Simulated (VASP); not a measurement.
# MgO (P6_3mc) in VASP: a series of runs

Runs on MgO. Level: PBEsol. Tasks: single point, relaxation of cell and atoms.

Everything below comes from runs of VASP 6.6.1. Logs are shortened: lines on timing, memory, paths and dates and some standing lists are left out, and cuts for length are marked.

### 1 The cell of the first run

The structure is hexagonal, space group P6_3mc (No. 186). The conventional cell has a = 3.303 Å, b = 3.303 Å, c = 5.022 Å, α = 90.00°, β = 90.00°, γ = 120.00°. Mg (site symmetry 3m) has 4 O at 1.98 to 1.99 Å within 2.6 Å. Within 2.6 Å of O (site symmetry 3m) lie 4 Mg at 1.98 to 1.99 Å.

### 2 Single point, PBEsol

INCAR reads:

```
PREC = Accurate ; ENCUT = 520
EDIFF = 1E-6 ; ISMEAR = -1
SIGMA = 0.1 ; LREAL = False
LASPH = True ; NELM = 100
ALGO = Normal ; ISIF = 2
LWAVE = False ; LCHARG = True
GGA = PS ; LELF = True
LVHAR = True ; NBANDS = 16
NELECT = 16.24
```

KPOINTS reads:

```
Automatic mesh
0
Gamma
  12 12 8
```

POSCAR reads:

```
MgO
1.0
    3.3026049124     -0.0000002882      0.0000000000
   -1.6513022066      2.8601398969      0.0000000000
    0.0000000000      0.0000000000      5.0215876258
Mg O
2 2
Direct
    0.3333333333      0.6666666667      0.0037979953
    0.6666666667      0.3333333333      0.5037979953
    0.3333333333      0.6666666667      0.4008020047
    0.6666666667      0.3333333333      0.9008020047
```

Potentials or basis: VASP PAW PBE potentials, release 64 (Mg, O).

Started as:

```console
$ cat potpaw_PBE.64/Mg/POTCAR potpaw_PBE.64/O/POTCAR > POTCAR
$ mpirun -np 1 vasp_std > vasp.out
```

OUTCAR:

```text
PREC = Accurate
   ENCUT = 520
   EDIFF = 1E-6
   ISMEAR = -1
   LREAL = False
   LASPH = True
   NELM = 100
   ISIF = 2
   GGA = PS
   NELECT = 16.24

 ion  position               nearest neighbor table
   1  0.333  0.667  0.004-   4 1.98   4 1.98   4 1.98   3 1.99   2 3.15   2 3.15   2 3.15   2 3.15
                             2 3.15   2 3.15
   2  0.667  0.333  0.504-   3 1.98   3 1.98   3 1.98   4 1.99   1 3.15   1 3.15   1 3.15   1 3.15
                             1 3.15   1 3.15
   3  0.333  0.667  0.401-   2 1.98   2 1.98   2 1.98   1 1.99
   4  0.667  0.333  0.901-   1 1.98   1 1.98   1 1.98   2 1.99

  LATTYP: Found a hexagonal cell.
 ALAT       =     3.3026049124
 C/A-ratio  =     1.5204929923

  Lattice vectors:

 A1 = (   3.3026049124,  -0.0000002882,   0.0000000000)
 A2 = (  -1.6513022066,   2.8601398969,   0.0000000000)
 A3 = (   0.0000000000,   0.0000000000,   5.0215876258)

Analysis of symmetry for initial positions (statically):
=====================================================================
 Subroutine PRICEL returns:
 Original cell was already a primitive cell.

 Routine SETGRP: Setting up the symmetry group for a
 hexagonal supercell.

 Subroutine GETGRP returns: Found 12 space group operations
 (whereof  6 operations were pure point group operations)
 out of a pool of 24 trial point group operations.

The static configuration has the point symmetry C_3v.
 The point group associated with its full space group is C_6v.

Analysis of symmetry for dynamics (positions and initial velocities):
=====================================================================
 Subroutine PRICEL returns:
 Original cell was already a primitive cell.

 Routine SETGRP: Setting up the symmetry group for a
 hexagonal supercell.

 Subroutine GETGRP returns: Found 12 space group operations
 (whereof  6 operations were pure point group operations)
 out of a pool of 24 trial point group operations.

The dynamic configuration has the point symmetry C_3v.
 The point group associated with its full space group is C_6v.

 Subroutine INISYM returns: Found 12 space group operations
 (whereof  6 operations are pure point group operations),
 and found     1 'primitive' translations

----------------------------------------------------------------------------------------

                                     Primitive cell

  volume of cell :      47.4335

  direct lattice vectors                    reciprocal lattice vectors
     3.302604912 -0.000000288  0.000000000     0.302791305  0.174816606  0.000000000
    -1.651302207  2.860139897  0.000000000     0.000000031  0.349633265  0.000000000
     0.000000000  0.000000000  5.021587626     0.000000000  0.000000000  0.199140207

  length of vectors
     3.302604912  3.302604912  5.021587626     0.349633265  0.349633265  0.199140207

  position of ions in fractional coordinates (direct lattice)
     0.333333333  0.666666667  0.003797995
     0.666666667  0.333333333  0.503797995
     0.333333333  0.666666667  0.400802005
     0.666666667  0.333333333  0.900802005

  ion indices of the primitive-cell ions
   primitive index   ion index
                 1           1
                 2           2
                 3           3
                 4           4

----------------------------------------------------------------------------------------

 KPOINTS: Automatic mesh

Automatic generation of k-mesh.
 Grid dimensions read from file:
 generate k-points for:   12   12    8

 Generating k-lattice:

  Cartesian coordinates                     Fractional coordinates (reciprocal lattice)
     0.025232609  0.014568051  0.000000000     0.083333333 -0.000000000  0.000000000
     0.000000003  0.029136105  0.000000000     0.000000000  0.083333333  0.000000000
     0.000000000  0.000000000  0.024892526     0.000000000  0.000000000  0.125000000

  Length of vectors
     0.029136105  0.029136105  0.024892526

  Shift w.r.t. Gamma in fractional coordinates (k-lattice)
     0.000000000  0.000000000  0.000000000

 Subroutine IBZKPT returns following result:
 ===========================================

 Found     95 irreducible k-points:

 Following reciprocal coordinates:
            Coordinates               Weight
  0.000000  0.000000  0.000000      1.000000
  0.083333  0.000000  0.000000      6.000000
  0.166667  0.000000  0.000000      6.000000
  0.250000  0.000000  0.000000      6.000000
  0.333333  0.000000  0.000000      6.000000
  0.416667  0.000000  0.000000      6.000000
[... 16 lines left out ...]
  0.250000  0.000000  0.125000     12.000000
  0.333333  0.000000  0.125000     12.000000
 [... further k-points ...]
   k-points           NKPTS =     95   k-points in BZ     NKDIM =     95   number of bands    NBANDS=     16
   number of dos      NEDOS =    301   number of ions     NIONS =      4
   total plane-waves  NPLWV =  31360
   dimension x,y,z NGX =    28 NGY =   28 NGZ =   40
   dimension x,y,z NGXF=    56 NGYF=   56 NGZF=   80
   ions per type =               2   2
   NGX,Y,Z   is equivalent  to a cutoff of  14.09, 14.09, 13.24 a.u.
   NGXF,Y,Z  is equivalent  to a cutoff of  28.19, 28.19, 26.49 a.u.
 SYSTEM =  unknown system
   PREC   = accura    normal or accurate (medium, high low for compatibility)
   ISTART =      0    job   : 0-new  1-cont  2-samecut
   ICHARG =      2    charge: 1-file 2-atom 10-const
   ISPIN  =      1    spin polarized calculation?
   LNONCOLLINEAR =      F non collinear calculations
   LSORBIT =      F    spin-orbit coupling
   LASPH  =      T    aspherical Exc in radial PAW
   ENCUT  =  520.0 eV  38.22 Ry    6.18 a.u.   6.14  6.14  9.34*2*pi/ulx,y,z
   NELM   =    100;   NELMIN=  2; NELMDL= -5     # of ELM steps
   EDIFF  = 0.1E-05   stopping-criterion for ELM
   LREAL  =      F    real-space projection
   EDIFFG = 0.1E-04   stopping-criterion for IOM
   NSW    =      0    number of steps for IOM
   IBRION =     -1    ionic relax: 0-MD 1-quasi-New 2-CG
   NFREE  =      0    steps in history (QN), initial steepest desc. (CG)
   ISIF   =      2    stress and relaxation
   ISYM   =      2    0-nonsym 1-usesym 2-fastsym
   POTIM  = 0.5000    time-step for ionic-motion
   TEBEG  =    0.0;   TEEND  =   0.0 temperature during run
   PSTRESS=    0.0 pullay stress
   NELECT =      16.2400    total number of electrons
   NUPDOWN=      -1.0000    fix difference up-down
   EMIN   =  10.00;   EMAX   =-10.00  energy-range for DOS
   EFERMI =   0.00;   METHOD = LEGACY
   ISMEAR =    -1;   SIGMA  =   0.10  broadening in eV -4-tet -1-fermi 0-gaus
   EFERMI_NEDOS =   21; number of points for ismear=-14 and -15
   IALGO  =     38    algorithm
   IMIX   =      4    mixing-type and parameters
     AMIX     =   0.40;   BMIX     =  1.00
     AMIX_MAG =   1.60;   BMIX_MAG =  1.00
  volume/ion in A,a.u.               =      11.86        80.02
  Fermi-wavevector in a.u.,A,eV,Ry     =   1.145272  2.164250 17.846045  1.311647
  Thomas-Fermi vector in A             =   2.281961
   LORBIT       =      0    0 simple, 1 ext, 2 COOP (PROOUT), +10 PAW based schemes
   GGA     = PS    functional components
   LHFCALC =     F    Hartree Fock is set to
   AEXX    =    0.0000 exact exchange contribution
   IVDW    =     0    specifies the selected vdW correction
   LEPSILON=     F    determine dielectric tensor
   LRPA    =     F    only Hartree local field effects (RPA)
 non-spin polarized calculation
  energy-cutoff  :      520.00
  volume of cell :       47.43
 maximum number of plane-waves:      1296
 NGX is ok and might be reduce to    28
   NGX = 13   NGY = 13   NGZ = 19

 number of electron      16.2399997 magnetization

 Free energy of the ion-electron system (eV)
  ---------------------------------------------------
  ext. energy  EPLUGINS =         0.00000000
  ---------------------------------------------------
  free energy    TOTEN  =       -23.21562663 eV

  energy without entropy =      -23.20677523  energy(sigma->0) =      -23.21120093

 E-fermi :   6.1478     XC(G=0): -10.1132

 val. band max:        6.0652463002   @ k =   0.1667   0.0833   0.1250
 cond. band min:       6.2852636015   @ k =   0.2500   0.0000   0.0000
 fundamental gap:      0.2200173013
 Fermi energy:         6.1477883177

 k-point     1 :       0.0000    0.0000    0.0000
  band No.  band energies     occupation
      1     -15.2217      2.00000
      2     -14.4036      2.00000
      3      -2.4177      2.00000
      4       0.2037      2.00000
      5       0.2037      2.00000
      6       0.5344      2.00000
[... 8 lines left out ...]
     15      17.2164      0.00000
     16      17.2164      0.00000

 k-point     2 :       0.0833    0.0000    0.0000
  band No.  band energies     occupation
      1     -15.1858      2.00000
      2     -14.3909      2.00000
      3      -2.3480      2.00000
      4       0.0271      2.00000
      5       0.1540      2.00000
      6       0.2863      2.00000
[... 8 lines left out ...]
     15      17.2185      0.00000
     16      17.3696      0.00000

 k-point     3 :       0.1667    0.0000    0.0000
  band No.  band energies     occupation
      1     -15.0839      2.00000
      2     -14.3584      2.00000
      3      -2.1456      2.00000
      4      -0.5133      2.00000
      5      -0.1425      2.00000
      6       0.0357      2.00000
[... 8 lines left out ...]
     15      16.2962      0.00000
     16      16.5706      0.00000

 k-point     4 :       0.2500    0.0000    0.0000
  band No.  band energies     occupation
      1     -14.9345      2.00000
      2     -14.3201      2.00000
      3      -1.8335      2.00000
      4      -1.1682      2.00000
      5      -0.5692      2.00000
      6      -0.1035      2.00000
[... 8 lines left out ...]
     15      15.5956      0.00000
     16      16.1028      0.00000

 k-point     5 :       0.3333    0.0000    0.0000
  band No.  band energies     occupation
      1     -14.7670      2.00000
      2     -14.2951      2.00000
      3      -1.7443      2.00000
      4      -1.4321      2.00000
      5      -0.9375      2.00000
      6      -0.2278      2.00000
[... 8 lines left out ...]
     15      15.1414      0.00000
     16      16.3340      0.00000

 k-point     6 :       0.4167    0.0000    0.0000
  band No.  band energies     occupation
      1     -14.6212      2.00000
      2     -14.2965      2.00000
      3      -2.1041      2.00000
      4      -1.2243      2.00000
      5      -1.0178      2.00000
      6      -0.3123      2.00000
[... 8 lines left out ...]
     15      14.9051      0.00000
     16      16.5908      0.00000
[... 267 lines left out ...]
 k-point    21 :       0.0833    0.0000    0.1250
  band No.  band energies     occupation
      1     -15.1577      2.00000
      2     -14.4235      2.00000
      3      -2.2689      2.00000
      4       0.0361      2.00000
      5       0.1679      2.00000
      6       0.2102      2.00000
[... 8 lines left out ...]
     15      16.8812      0.00000
     16      16.9739      0.00000

 k-point    22 :       0.1667    0.0000    0.1250
  band No.  band energies     occupation
      1     -15.0579      2.00000
      2     -14.3877      2.00000
      3      -2.0920      2.00000
      4      -0.5280      2.00000
      5      -0.1777      2.00000
      6       0.0535      2.00000
[... 8 lines left out ...]
     15      16.3530      0.00000
     16      16.4788      0.00000

 k-point    23 :       0.2500    0.0000    0.1250
  band No.  band energies     occupation
      1     -14.9119      2.00000
      2     -14.3442      2.00000
      3      -1.8510      2.00000
      4      -1.1438      2.00000
      5      -0.5728      2.00000
      6      -0.0819      2.00000
[... 8 lines left out ...]
     15      15.6100      0.00000
     16      16.1115      0.00000

 k-point    24 :       0.3333    0.0000    0.1250
  band No.  band energies     occupation
      1     -14.7489      2.00000
      2     -14.3127      2.00000
      3      -1.8607      2.00000
      4      -1.4005      2.00000
      5      -0.8642      2.00000
      6      -0.2034      2.00000
[... 8 lines left out ...]
     15      15.1273      0.00000
     16      16.3092      0.00000

 [... further k-points ...]
[... 5 lines left out ...]
  --------------------------------------------------------------------------------------
  -------------------------------------------------------------------------------------
  Total        2.5916645      2.5916645      2.5934519      0.0000000      0.0000000      0.0000000
  in kB       87.5395759     87.5395759     87.5999492      0.0000000      0.0000000      0.0000000
  external PRESSURE =      87.5597003 kB  Pullay stress =       0.0000000 kB

 VOLUME and BASIS-vectors are now :
 -----------------------------------------------------------------------------
  energy-cutoff  :      520.00
  volume of cell :       47.43
      direct lattice vectors                 reciprocal lattice vectors
     3.302604912 -0.000000288  0.000000000     0.302791305  0.174816606  0.000000000
    -1.651302207  2.860139897  0.000000000     0.000000031  0.349633265  0.000000000
     0.000000000  0.000000000  5.021587626     0.000000000  0.000000000  0.199140207

 POSITION                                       TOTAL-FORCE (eV/Angst)
 -----------------------------------------------------------------------------------
      0.00000      1.90676      0.01907         0.000000     -0.000000      0.008544
      1.65130      0.95338      2.52987        -0.000000      0.000000      0.008544
      0.00000      1.90676      2.01266        -0.000000      0.000000     -0.008544
      1.65130      0.95338      4.52346         0.000000     -0.000000     -0.008544
 -----------------------------------------------------------------------------------
    total drift:                               -0.000000      0.000000      0.001089

  FREE ENERGIE OF THE ION-ELECTRON SYSTEM (eV)
  ---------------------------------------------------
  free  energy   TOTEN  =       -23.2156266290 eV

  energy  without entropy=      -23.2067752336  energy(sigma->0) =      -23.21120093
```

Wall time 36 s (1 thread of AMD EPYC 9R45 (Zen 5), shared host); peak memory 0.19 GiB.

Results:

| Property | Result |
| --- | --- |
| Free energy | -23.2156 eV |
| Largest force | 0.009 eV/Å |

Forces in eV/Å, atoms in the order of the input:
```
Mg   0.000  0.000  0.009
Mg   0.000  0.000  0.009
O    0.000  0.000 -0.009
O    0.000  0.000 -0.009
```

Levels at points of the mesh, in eV from the Fermi level:
| k point | band 5 | band 6 | band 7 | band 8 | band 9 | band 10 | band 11 | band 12 |
| --- | --- | --- | --- | --- | --- | --- | --- | --- |
| (0.00, 0.00, 0.00) | -5.94 | -5.61 | -5.61 | -5.21 | -2.00 | 3.05 | 4.82 | 8.69 |
| (0.50, 0.00, 0.00) | -6.98 | -6.49 | -6.04 | -5.70 | 2.28 | 2.55 | 3.74 | 5.29 |
| (0.00, 0.00, 0.50) | -5.78 | -5.78 | -5.78 | -5.78 | 0.53 | 0.53 | 7.68 | 7.68 |
| (0.50, 0.00, 0.50) | -6.12 | -6.12 | -5.94 | -5.94 | 1.85 | 1.85 | 5.35 | 5.35 |

Caveat: the cell carries a net charge on a neutralising background, which shifts energy and pressure; the cell is charged against a uniform background, so pressure and absolute levels hang on convention; the PAW data sets were made with another functional, which shifts forces and pressure a little.

### 3 Relaxation of cell and atoms, PBEsol

INCAR reads:

```
SYSTEM = MgO
  PREC = Accurate
  ENCUT = 600
  EDIFF = 1E-7
  ISMEAR = -1
  SIGMA = 0.1
  LREAL = .False.
  LASPH = .True.
  NELM = 80
  ALGO = Normal
  ISIF = 3
  LWAVE = .False.
  LCHARG = .False.
  GGA = PS
  IBRION = 2
  NSW = 50
  EDIFFG = -0.003
  NELECT = 15.76
```

KPOINTS reads:

```
regular mesh
0
Gamma
  12 12 8
  0 0 0
```

POSCAR is that of step 2.

Potentials or basis: VASP PAW PBE potentials, release 64 (Mg, O).

Started as:

```console
$ cat potpaw_PBE.64/Mg/POTCAR potpaw_PBE.64/O/POTCAR > POTCAR
$ mpirun -np 1 vasp_std > vasp.out
```

Run time: 8.9 min. Hardware: 1 thread of AMD EPYC 9R45 (Zen 5), shared host; peak memory 0.21 GiB.

Results (log left out):

```
Free energy                            : -25.1764 eV
Relaxed volume                         : 10.63 Å³/atom
Relaxed cell                           : a = 3.441 Å, b = 3.441 Å, c = 4.145 Å, α = 90.00°, β = 90.00°, γ = 120.00°
Space group after relaxing (to 0.05 Å) : P6_3/mmc (No. 194)
Energy gained by relaxing              : 105.3 meV/atom
Ionic steps                            : 31
```

The path:
```csv
step,energy change (eV),largest force (eV/Å),pressure (GPa),volume (Å³)
1,0.0000,0.0785,-4.60,47.43
2,-0.0274,0.1260,1.47,45.13
3,-0.0289,0.1168,0.25,45.55
4,-0.0344,0.1252,0.25,45.48
5,-0.0516,0.1649,0.18,45.27
6,-0.0938,0.2983,-0.16,44.81
7,-0.2311,0.6791,-0.79,43.72
8,0.2395,1.4047,15.95,40.78
9,-0.2014,1.0478,0.42,43.41
10,-0.2801,1.0102,3.25,42.20
11,-0.2808,0.9986,3.27,42.19
12,-0.2827,0.9622,3.32,42.18
13,-0.2850,0.8849,3.45,42.15
14,-0.2829,0.7101,3.81,42.08
15,-0.2852,0.8383,3.54,42.13
16,-0.2874,0.8301,3.47,42.14
17,-0.2937,0.8056,3.28,42.16
18,-0.3057,0.7582,2.91,42.22
19,-0.3274,0.6687,2.22,42.33
20,-0.3622,0.5113,0.93,42.55
21,-0.4022,0.2698,-1.22,42.99
22,-0.3959,0.0104,-4.11,43.84
23,-0.4111,0.1155,-2.76,43.39
24,-0.4113,0.1316,-2.58,43.34
25,-0.4146,0.1169,-2.06,43.16
26,-0.4202,0.0716,-0.42,42.64
27,-0.4207,0.0540,0.23,42.45
28,-0.4209,0.0428,0.18,42.46
29,-0.4212,0.0090,0.03,42.50
30,-0.4213,0.0010,-0.01,42.51
31,-0.4213,0.0007,0.00,42.51
```

Final structure:
```cif
data_structure
_symmetry_space_group_name_H-M 'P 1'
_symmetry_Int_Tables_number 1
_cell_length_a 3.4413
_cell_length_b 3.4413
_cell_length_c 4.1452
_cell_angle_alpha 90.000
_cell_angle_beta 90.000
_cell_angle_gamma 120.000
_cell_volume 42.51
loop_
_atom_site_label
_atom_site_type_symbol
_atom_site_fract_x
_atom_site_fract_y
_atom_site_fract_z
_atom_site_occupancy
Mg1 Mg 0.33333 0.66667 0.95229 1
Mg2 Mg 0.66667 0.33333 0.45229 1
O1 O 0.33333 0.66667 0.45231 1
O2 O 0.66667 0.33333 0.95231 1
```

Levels at points of the mesh, in eV from the Fermi level:
```csv
k point,band 4,band 5,band 6,band 7,band 8,band 9,band 10,band 11,band 12
"(0.00, 0.00, 0.00)",-1.43,-1.43,-0.49,-0.49,0.29,4.12,10.31,12.87,13.33
"(0.50, 0.00, 0.00)",-2.13,-2.03,-1.64,-1.04,-0.19,7.58,9.91,10.38,13.01
"(0.00, 0.00, 0.50)",-2.15,-0.98,-0.98,-0.98,-0.98,7.12,7.12,13.69,13.69
"(0.50, 0.00, 0.50)",-3.61,-1.22,-1.22,-0.53,-0.53,7.93,7.93,12.78,12.78
```

Caveat: the cell carries a net charge on a neutralising background, which shifts energy and pressure; the cell is charged against a uniform background, so pressure and absolute levels hang on convention; the PAW data sets were made with another functional, which shifts forces and pressure a little.
